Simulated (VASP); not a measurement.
## A VASP study of Sr2CuO3 (PBEsol): structure first, properties next

What structure and properties does PBEsol give Sr2CuO3, and how near are they to the measured ones? The steps: full relaxation (PBEsol), single point with fields (PBEsol), bands along the symmetry lines (PBEsol), density of states (PBEsol) and vibrations at Γ (PBEsol). Left out of this account: 7 further runs (self-consistent run: a volume scan without its fit; self-consistent run: a spoilt try). The start is a cell from a database of measured crystal structures.

Method: PBEsol, no spin polarisation; plane waves and PAW (Sr_sv, Cu, O), in VASP 6.6.1.

Experimental background.

“Finite-size effects in the quasi-one-dimensional quantum magnets Sr2CuO3, Sr2Cu0.99M0.01O3 (M = Ni, Zn), and SrCuO2” (2015, arxiv:1501.02334) reports for Sr2CuO3, orthorhombic, linear Cu-O chains, by powder X-ray diffraction (ground floating-zone crystal): lattice constant a (a axis, Immm) 12.709 Å; lattice constant b (b axis (chain direction), Immm) 3.914 Å; lattice constant c (c axis, Immm) 3.499 Å.

### 1. The structure

Before any relaxation, the start is as follows. The structure is orthorhombic, space group Immm (No. 71). Conventional cell: a = 3.485 Å, b = 3.912 Å, c = 12.688 Å, α = 90.00°, β = 90.00°, γ = 90.00°. Nearest to Sr lie 7 O at 2.52 to 2.62 Å. Cu has 4 O at 1.95 to 1.96 Å nearest. Nearest to O lie 1 Cu at 1.95 Å and 5 Sr at 2.52 to 2.62 Å. Nearest to O lie 2 Cu at 1.96 Å and 4 Sr at 2.56 Å. Farther neighbours and most contacts between anions are not listed.

As a file:

```cif
data_structure
_symmetry_space_group_name_H-M 'Immm'
_symmetry_Int_Tables_number 71
_cell_length_a 3.4850
_cell_length_b 3.9120
_cell_length_c 12.6880
_cell_angle_alpha 90.000
_cell_angle_beta 90.000
_cell_angle_gamma 90.000
_cell_volume 172.98
loop_
_atom_site_label
_atom_site_type_symbol
_atom_site_symmetry_multiplicity
_atom_site_Wyckoff_symbol
_atom_site_fract_x
_atom_site_fract_y
_atom_site_fract_z
_atom_site_occupancy
Sr1 Sr 4 j 0.00000 0.50000 0.64760 1
Cu1 Cu 2 d 0.00000 0.50000 0.00000 1
O1 O 4 j 0.00000 0.50000 0.84600 1
O2 O 2 a 0.00000 0.00000 0.00000 1
```

### 2. Full relaxation (PBEsol)

The start need not lie at this functional's minimum. ISIF = 3 frees volume, shape and positions, and EDIFFG sets the threshold on forces and stress at which the search stops. PBEsol restores the gradient expansion of exchange and is tuned for the cells of solids.

Input file INCAR:

```
SYSTEM = Sr2CuO3
PREC = Accurate
ENCUT = 520
EDIFF = 1E-06
NELM = 100
ISMEAR = 0
SIGMA = 0.05
LREAL = .FALSE.
ALGO = Normal
GGA = PS
NBANDS = 30
LORBIT = 11
LWAVE = .FALSE.
LCHARG = .FALSE.
KPAR = 4
IBRION = 2
NSW = 60
ISIF = 3
EDIFFG = -0.01
```

Input file POSCAR:

```
Sr2CuO3
1.0
   -1.7425000000      1.9560000000      6.3440000000
    1.7425000000     -1.9560000000      6.3440000000
    1.7425000000      1.9560000000     -6.3440000000
Sr Cu O
2 1 3
Direct
    0.1476000000      0.6476000000      0.5000000000
    0.8524000000      0.3524000000      0.5000000000
    0.5000000000      0.0000000000      0.5000000000
    0.3460000000      0.8460000000      0.5000000000
    0.6540000000      0.1540000000      0.5000000000
    0.0000000000      0.0000000000      0.0000000000
```

Input file KPOINTS:

```
Automatic mesh
0
Gamma
9 9 9
0 0 0
```

PAW data sets: Sr_sv, Cu and O (PBE family, release 64).

On the command line:

```
mpirun -np 4 vasp_std
```

What it wrote:

```text
[banner, memory and clock lines left out]
running    4 mpi-ranks, on    1 nodes
 distrk:  each k-point on    1 cores,    4 groups
 distr:  one band on    1 cores,    1 groups

 POSCAR found type information on POSCAR SrCuO
 POSCAR found :  3 types and       6 ions
|                                                                             |
|               ----> ADVICE to this user running VASP <----                  |
|                                                                             |
|     You enforced a specific xc type in the INCAR file but a different       |
|     [... a line on the potential file left out ...]
|     I HOPE YOU KNOW WHAT YOU ARE DOING!                                     |
|                                                                             |

 LDA part: xc-table for (Slater+PW92), standard interpolation
 POSCAR, INCAR and KPOINTS ok, starting setup
 FFT: planning ... GRIDC
 FFT: planning ... GRID_SOFT
 FFT: planning ... GRID
 WAVECAR not read
 entering main loop
       N       E                     dE             d eps       ncg     rms          rms(c)
DAV:   1     0.485488628854E+03    0.48549E+03   -0.23257E+04  7524   0.181E+03
DAV:   2     0.184282896160E+02   -0.46706E+03   -0.43827E+03  8192   0.455E+02
DAV:   3    -0.429569094901E+02   -0.61385E+02   -0.59683E+02 11624   0.153E+02
DAV:   4    -0.455360881213E+02   -0.25792E+01   -0.25595E+01 10842   0.293E+01
DAV:   5    -0.456734514998E+02   -0.13736E+00   -0.13722E+00 11916   0.570E+00    0.352E+01
DAV:   6    -0.463924633957E+02   -0.71901E+00   -0.13075E+02  9892   0.173E+02    0.288E+01
DAV:   7    -0.367363124497E+02    0.96562E+01   -0.31377E+01 10942   0.106E+02    0.168E+01
DAV:   8    -0.376795525929E+02   -0.94324E+00   -0.11166E+01 10424   0.994E+01    0.946E+00
DAV:   9    -0.365988269090E+02    0.10807E+01   -0.84334E+00 10204   0.615E+01    0.318E+00
DAV:  10    -0.364854465867E+02    0.11338E+00   -0.10006E+00 11706   0.230E+01    0.684E-01
DAV:  11    -0.364968934403E+02   -0.11447E-01   -0.12871E-01  9040   0.182E+00    0.862E-01
DAV:  12    -0.364976116563E+02   -0.71822E-03   -0.68222E-03 12494   0.392E-01    0.848E-01
DAV:  13    -0.364976910434E+02   -0.79387E-04   -0.80742E-05 11202   0.832E-02    0.848E-01
DAV:  14    -0.365106314398E+02   -0.12940E-01   -0.44631E-02 11088   0.211E+00    0.184E+00
DAV:  15    -0.364957551135E+02    0.14876E-01   -0.40878E-02  9800   0.179E+00    0.524E-01
DAV:  16    -0.365070638069E+02   -0.11309E-01   -0.80870E-02 10818   0.233E+00    0.147E+00
DAV:  17    -0.364975830259E+02    0.94808E-02   -0.17948E-02 11736   0.187E+00    0.842E-01
DAV:  18    -0.364985535871E+02   -0.97056E-03   -0.10035E-03  8868   0.252E-01    0.880E-01
DAV:  19    -0.364966772458E+02    0.18763E-02   -0.11715E-03 13492   0.509E-01    0.615E-01
DAV:  20    -0.364949858650E+02    0.16914E-02   -0.56964E-03 11098   0.836E-01    0.137E-01
DAV:  21    -0.364950354961E+02   -0.49631E-04   -0.49853E-04  9538   0.151E-01    0.129E-01
DAV:  22    -0.364950382191E+02   -0.27230E-05   -0.22156E-05 12968   0.294E-02    0.129E-01
DAV:  23    -0.364950145629E+02    0.23656E-04   -0.32250E-05 11526   0.469E-02    0.918E-02
DAV:  24    -0.364950207448E+02   -0.61818E-05   -0.19121E-04 12896   0.159E-01    0.510E-02
DAV:  25    -0.364950225427E+02   -0.17979E-05   -0.17932E-05 11020   0.372E-02    0.559E-02
DAV:  26    -0.364950243184E+02   -0.17757E-05   -0.24217E-06  7168   0.254E-02    0.587E-02
DAV:  27    -0.364950051892E+02    0.19129E-04   -0.10554E-04 12790   0.105E-01    0.181E-02
DAV:  28    -0.364950049427E+02    0.24641E-06   -0.87606E-06 10566   0.304E-02
   1 F= -.36495005E+02 E0= -.36493165E+02  d E =-.364950E+02
 curvature:   0.00 expect dE= 0.000E+00 dE for cont linesearch  0.000E+00
 trial: gam= 0.00000 g(F)=  0.222E-02 g(S)=  0.196E-01 ort = 0.000E+00 (trialstep = 0.100E+01)
 search vector abs. value=  0.218E-01
 bond charge predicted
       N       E                     dE             d eps       ncg     rms          rms(c)
DAV:   1    -0.366479010666E+02   -0.15290E+00   -0.38253E+00  8966   0.258E+01    0.348E+00
DAV:   2    -0.365566422285E+02    0.91259E-01   -0.85405E-01 10344   0.253E+01    0.140E+00
DAV:   3    -0.365158939175E+02    0.40748E-01   -0.22721E-01  9708   0.185E+01    0.940E-01
DAV:   4    -0.365031040061E+02    0.12790E-01   -0.38592E-02 11998   0.533E+00    0.518E-01
DAV:   5    -0.365024739412E+02    0.63006E-03   -0.74588E-03 13182   0.655E-01    0.580E-01
DAV:   6    -0.365033101767E+02   -0.83624E-03   -0.58364E-03 10960   0.602E-01    0.250E-01
DAV:   7    -0.365024942879E+02    0.81589E-03   -0.30161E-03 13874   0.902E-01    0.932E-02
DAV:   8    -0.365024960538E+02   -0.17658E-05   -0.57072E-04 11282   0.191E-01    0.432E-02
DAV:   9    -0.365024999834E+02   -0.39296E-05   -0.35795E-05 12600   0.358E-02    0.269E-02
DAV:  10    -0.365025022663E+02   -0.22829E-05   -0.32041E-06  8088   0.297E-02    0.109E-02
DAV:  11    -0.365025019383E+02    0.32801E-06   -0.43778E-06  7978   0.423E-02
   2 F= -.36502502E+02 E0= -.36500693E+02  d E =-.749700E-02
[...]
3 F= -.36503332E+02 E0= -.36501514E+02  d E =-.832717E-02
[...]
4 F= -.36505301E+02 E0= -.36503497E+02  d E =-.196892E-02
[...]
5 F= -.36505522E+02 E0= -.36503730E+02  d E =-.218964E-02
[...]
6 F= -.36505577E+02 E0= -.36503782E+02  d E =-.224538E-02
[...]
7 F= -.36505577E+02 E0= -.36503781E+02  d E =-.224448E-02
 curvature:  -0.88 expect dE=-0.623E-04 dE for cont linesearch -0.130E-10
 trial: gam= 0.01672 g(F)=  0.347E-04 g(S)=  0.357E-04 ort = 0.228E-06 (trialstep = 0.105E+01)
 search vector abs. value=  0.714E-04
 bond charge predicted
       N       E                     dE             d eps       ncg     rms          rms(c)
DAV:   1    -0.365057506652E+02   -0.17321E-03   -0.10626E-02  8168   0.835E-01    0.107E-01
DAV:   2    -0.365056764041E+02    0.74261E-04   -0.67623E-04 10270   0.636E-01    0.563E-02
DAV:   3    -0.365056488598E+02    0.27544E-04   -0.18339E-04 10096   0.494E-01    0.371E-02
DAV:   4    -0.365056307982E+02    0.18062E-04   -0.46772E-05 11730   0.216E-01    0.132E-02
DAV:   5    -0.365056299629E+02    0.83528E-06   -0.10094E-05  9860   0.261E-02    0.101E-02
DAV:   6    -0.365056298324E+02    0.13052E-06   -0.20832E-06  6534   0.153E-02
   8 F= -.36505630E+02 E0= -.36503830E+02  d E =-.532406E-04
 trial-energy change:   -0.000053  1 .order   -0.000051   -0.000074   -0.000028
 step:   1.6842(harm=  1.6842)  dis= 0.00139  next Energy=   -36.505636 (dE=-0.593E-04)
 reached required accuracy - stopping structural energy minimisation
```

Elapsed: 30 min, on 4 MPI ranks of AMD EPYC 7R43, shared host; peak memory 2.5 GiB; 2 h of CPU time.

Lines that name or quote the potential files are left out of all logs, and their timing lines are given in words.

Parts of OUTCAR (step 2):

```text
ion  position               nearest neighbor table
   1  0.148  0.648  0.500-   4 2.52   6 2.56   6 2.56   5 2.62   5 2.62   5 2.62   5 2.62   3 3.22
                             3 3.22   3 3.22   3 3.22   2 3.69   2 3.69   2 3.69   2 3.69   2 3.75
   2  0.852  0.352  0.500-   5 2.52   6 2.56   6 2.56   4 2.62   4 2.62   4 2.62   4 2.62   3 3.22
                             3 3.22   3 3.22   3 3.22   1 3.69   1 3.69   1 3.69   1 3.69   1 3.75
   3  0.500  0.000  0.500-   4 1.95   5 1.95   6 1.96   6 1.96   1 3.22   2 3.22   1 3.22   2 3.22
                             2 3.22   1 3.22   1 3.22   2 3.22
   4  0.346  0.846  0.500-   3 1.95   1 2.52   2 2.62   2 2.62   2 2.62   2 2.62
   5  0.654  0.154  0.500-   3 1.95   2 2.52   1 2.62   1 2.62   1 2.62   1 2.62
   6  0.000  0.000  0.000-   3 1.96   3 1.96   1 2.56   1 2.56   2 2.56   2 2.56

  LATTYP: Found a body centered orthorhombic cell.
 ALAT       =     3.4850000000
 B/A-ratio  =     1.1225251076
 C/A-ratio  =     3.6407460545

 Subroutine GETGRP returns: Found  8 space group operations
 (whereof  8 operations were pure point group operations)

The static configuration has the point symmetry D_2h.

 Found    125 irreducible k-points:

   k-points           NKPTS =    125   k-points in BZ     NKDIM =    125   number of bands    NBANDS=     30

   dimension x,y,z NGX =    54 NGY =   54 NGZ =   54
   dimension x,y,z NGXF=   108 NGYF=  108 NGZF=  108

   ENCUT  =  520.0 eV  38.22 Ry    6.18 a.u.  12.76 12.76 12.76*2*pi/ulx,y,z

   NELECT =      49.0000    total number of electrons

 k-points in reciprocal lattice and weights: Automatic mesh
   0.00000000  0.00000000  0.00000000       0.001
   0.11111111 -0.00000000  0.00000000       0.005
   0.22222222  0.00000000  0.00000000       0.005
   0.33333333  0.00000000  0.00000000       0.005
   0.44444444  0.00000000  0.00000000       0.005
  -0.00000000  0.11111111  0.00000000       0.005
   0.11111111  0.11111111  0.00000000       0.011
   0.22222222  0.11111111  0.00000000       0.011
   0.33333333  0.11111111 -0.00000000       0.011
[...]
0.44444444 -0.44444444  0.44444444       0.003
  -0.44444444 -0.44444444  0.44444444       0.003

 average (electrostatic) potential at core
       1 -35.4116       2 -35.4116       3 -67.5615       4 -70.5650       5 -70.5650
       6 -71.0286

 E-fermi :   3.7316

 k-point     1 :       0.0000    0.0000    0.0000
  band No.  band energies     occupation
    ...
     21       1.9375      2.00000
     22       2.1350      2.00000
     23       2.2910      2.00000
     24       2.3021      2.00000
     25       2.4935      2.00000
     26       5.4255      0.00000
     27       6.9138      0.00000
     28       7.5921      0.00000
     29       9.3747      0.00000
     30       9.4042      0.00000

 k-point     2 :       0.1111   -0.0000    0.0000
  band No.  band energies     occupation
    ...
     21       1.7984      2.00000
     22       1.8852      2.00000
     23       2.2341      2.00000
     24       2.4578      2.00000
     25       2.8408      2.00000
     26       5.6509      0.00000
     27       7.0747      0.00000
     28       7.8581      0.00000
     29       9.3227      0.00000
     30       9.5545      0.00000

 k-point     3 :       0.2222    0.0000    0.0000
  band No.  band energies     occupation
    ...
     21       1.9403      2.00000
     22       1.9473      2.00000
     23       2.1361      2.00000
     24       2.3770      2.00000
     25       3.5929      1.99991
     26       6.2597      0.00000
     27       7.5726      0.00000
     28       8.4351      0.00000
     29       9.2333      0.00000
     30       9.9059      0.00000

  Total        0.0160162     -0.0144100     -0.0250847      0.0000000      0.0000000      0.0000000
  in kB        0.2995192     -0.2694806     -0.4691091      0.0000000      0.0000000      0.0000000
  external PRESSURE =      -0.1463568 kB  Pullay stress =       0.0000000 kB

  energy-cutoff  :      520.00
  volume of cell :       85.67
      direct lattice vectors                 reciprocal lattice vectors
    -1.746327366  1.958108667  6.263592027     0.000000000  0.255348443  0.079826400
     1.746327366 -1.958108667  6.263592027     0.286315160  0.000000000  0.079826400
     1.746327366  1.958108667 -6.263592027     0.286315160  0.255348443  0.000000000

 POSITION                                       TOTAL-FORCE (eV/Angst)
 -----------------------------------------------------------------------------------
      1.74633     -0.00000      1.83889        -0.000000     -0.000000      0.006011
      0.00000      1.95811      4.42470         0.000000      0.000000     -0.006011
      0.00000      1.95811      0.00000        -0.000000     -0.000000     -0.000000
      1.74633     -0.00000      4.32780         0.000000     -0.000000     -0.005189
      0.00000      1.95811      1.93579        -0.000000      0.000000      0.005189
      0.00000     -0.00000      0.00000        -0.000000     -0.000000     -0.000000
 -----------------------------------------------------------------------------------
    total drift:                                0.000000      0.000000     -0.000000

  FREE ENERGIE OF THE ION-ELECTRON SYSTEM (eV)
  ---------------------------------------------------
  free  energy   TOTEN  =       -36.5056298324 eV

  energy  without entropy=      -36.5020298109  energy(sigma->0) =      -36.50382982

 reached required accuracy - stopping structural energy minimisation

 total charge
# of ion       s       p       d       tot
------------------------------------------
    1        2.011   5.779   0.265   8.055
    2        2.011   5.779   0.265   8.055
    3        0.425   0.438   9.116   9.978
    4        1.550   3.399   0.000   4.949
    5        1.550   3.399   0.000   4.949
    6        1.560   3.414   0.000   4.974
--------------------------------------------------
tot          9.107  22.209   9.646  40.962

[... 3 further parts left out ...]
```

CONTCAR:

```
Sr2CuO3
   1.00000000000000
    -1.7463273661186876    1.9581086673210448    6.2635920265198406
     1.7463273661186876   -1.9581086673210448    6.2635920265198406
     1.7463273661186876    1.9581086673210448   -6.2635920265198406
  Sr              Cu              O
     2     1     3
Direct
     0.1467921071634140    0.6467921071634141    0.5000000000000000
     0.8532078928365859    0.3532078928365860    0.5000000000000000
     0.5000000000000000    0.0000000000000000    0.5000000000000000
     0.3454725049185366    0.8454725049185366    0.5000000000000000
     0.6545274950814634    0.1545274950814634    0.5000000000000000
     0.0000000000000000    0.0000000000000000    0.0000000000000000
```

This run has no spin polarisation, although Cu can carry a moment. Its electron count is odd, so without a moment it is a metal by construction. LASPH is off, so gradient terms of the non-spherical density inside the spheres are left out; for open d or f shells this can shift gaps and moments. The PAW data sets were made with PBE, which is usual practice but a small mismatch for other functionals. Oxides and halides of Cu are often magnetic insulators, and a metal at this level, without U or exact exchange, may be an artefact. The run keeps the 8 symmetry operations of its start, so it cannot find a distortion of lower symmetry.

Step by step:

```
step  energy less that of the first step (eV)  largest force (eV/Å)  pressure (GPa)  volume (Å³)
   1                                   0.0000                0.1509           -1.33        86.49
   2                                  -0.0075                0.1047            0.91        85.00
   3                                  -0.0083                0.0818            0.36        85.35
   4                                  -0.0103                0.0301            0.16        85.55
   5                                  -0.0105                0.0336           -0.03        85.70
   6                                  -0.0106                0.0206            0.03        85.65
   7                                  -0.0106                0.0184            0.02        85.65
   8                                  -0.0106                0.0060           -0.01        85.67
```

```
conventional cell, symmetrised  before   after  change
                         a (Å)   3.485   3.493  +0.2 %
                         b (Å)   3.912   3.916  +0.1 %
                         c (Å)  12.688  12.527  -1.3 %
              volume (Å³/atom)   14.41   14.28  -0.9 %
```

The atoms that moved most (Å, as changes of fractional coordinates times the final cell):

```
atom     dx     dy      dz  length
 Sr2  0.000  0.000   0.010   0.010
 Sr1  0.000  0.000  -0.010   0.010
  O5  0.000  0.000   0.007   0.007
  O4  0.000  0.000  -0.007   0.007
```

The relaxed structure:

```cif
data_structure
_symmetry_space_group_name_H-M 'P 1'
_symmetry_Int_Tables_number 1
_cell_length_a 6.7909
_cell_length_b 6.7909
_cell_length_c 6.7909
_cell_angle_alpha 150.197
_cell_angle_beta 146.482
_cell_angle_gamma 45.456
_cell_volume 85.67
loop_
_atom_site_label
_atom_site_type_symbol
_atom_site_fract_x
_atom_site_fract_y
_atom_site_fract_z
_atom_site_occupancy
Sr1 Sr 0.14679 0.64679 0.50000 1
Sr2 Sr 0.85321 0.35321 0.50000 1
Cu3 Cu 0.50000 0.00000 0.50000 1
O4 O 0.34547 0.84547 0.50000 1
O5 O 0.65453 0.15453 0.50000 1
O6 O 0.00000 0.00000 0.00000 1
```

Numbers from this step:

```yaml
electrons: 49
bands: 30
irreducible_k_points: 125
symmetry_operations: 8
free_energy_toten: -36.51 eV
energy_at_zero_smearing: -36.50 eV
fermi_energy: 3.732 eV
pressure: -0.01464 GPa
metallic: yes
scf_cycles_over_all_ionic_steps: 80
```

It ends with a largest force of 0.006 eV/Å and a pressure of -0.01 GPa. The volume lies -0.9 % from that of the database's start, which holds the thermal and zero-point expansion of its experiment.

(Continued in part 2 of 4.)

[Lines on the potential files, build, host, timing and source positions are cut from VASP's logs without a mark.]

[Logs are printed without paths, hosts, clocks, repeated set-up lines and the standing remarks that a program may print on its own settings, such as how far it seeks lower states.]

[Hosts, paths, dates, database ids (printed as entryN), source tags and the programs' standing remarks are cut or masked in the printed files.]

[A measured line is paired with the nearest computed mode of its activity, which favours agreement.]

[In band tables of VASP the shares of atoms and orbitals are scaled to a sum of 1 inside the atoms' spheres.]
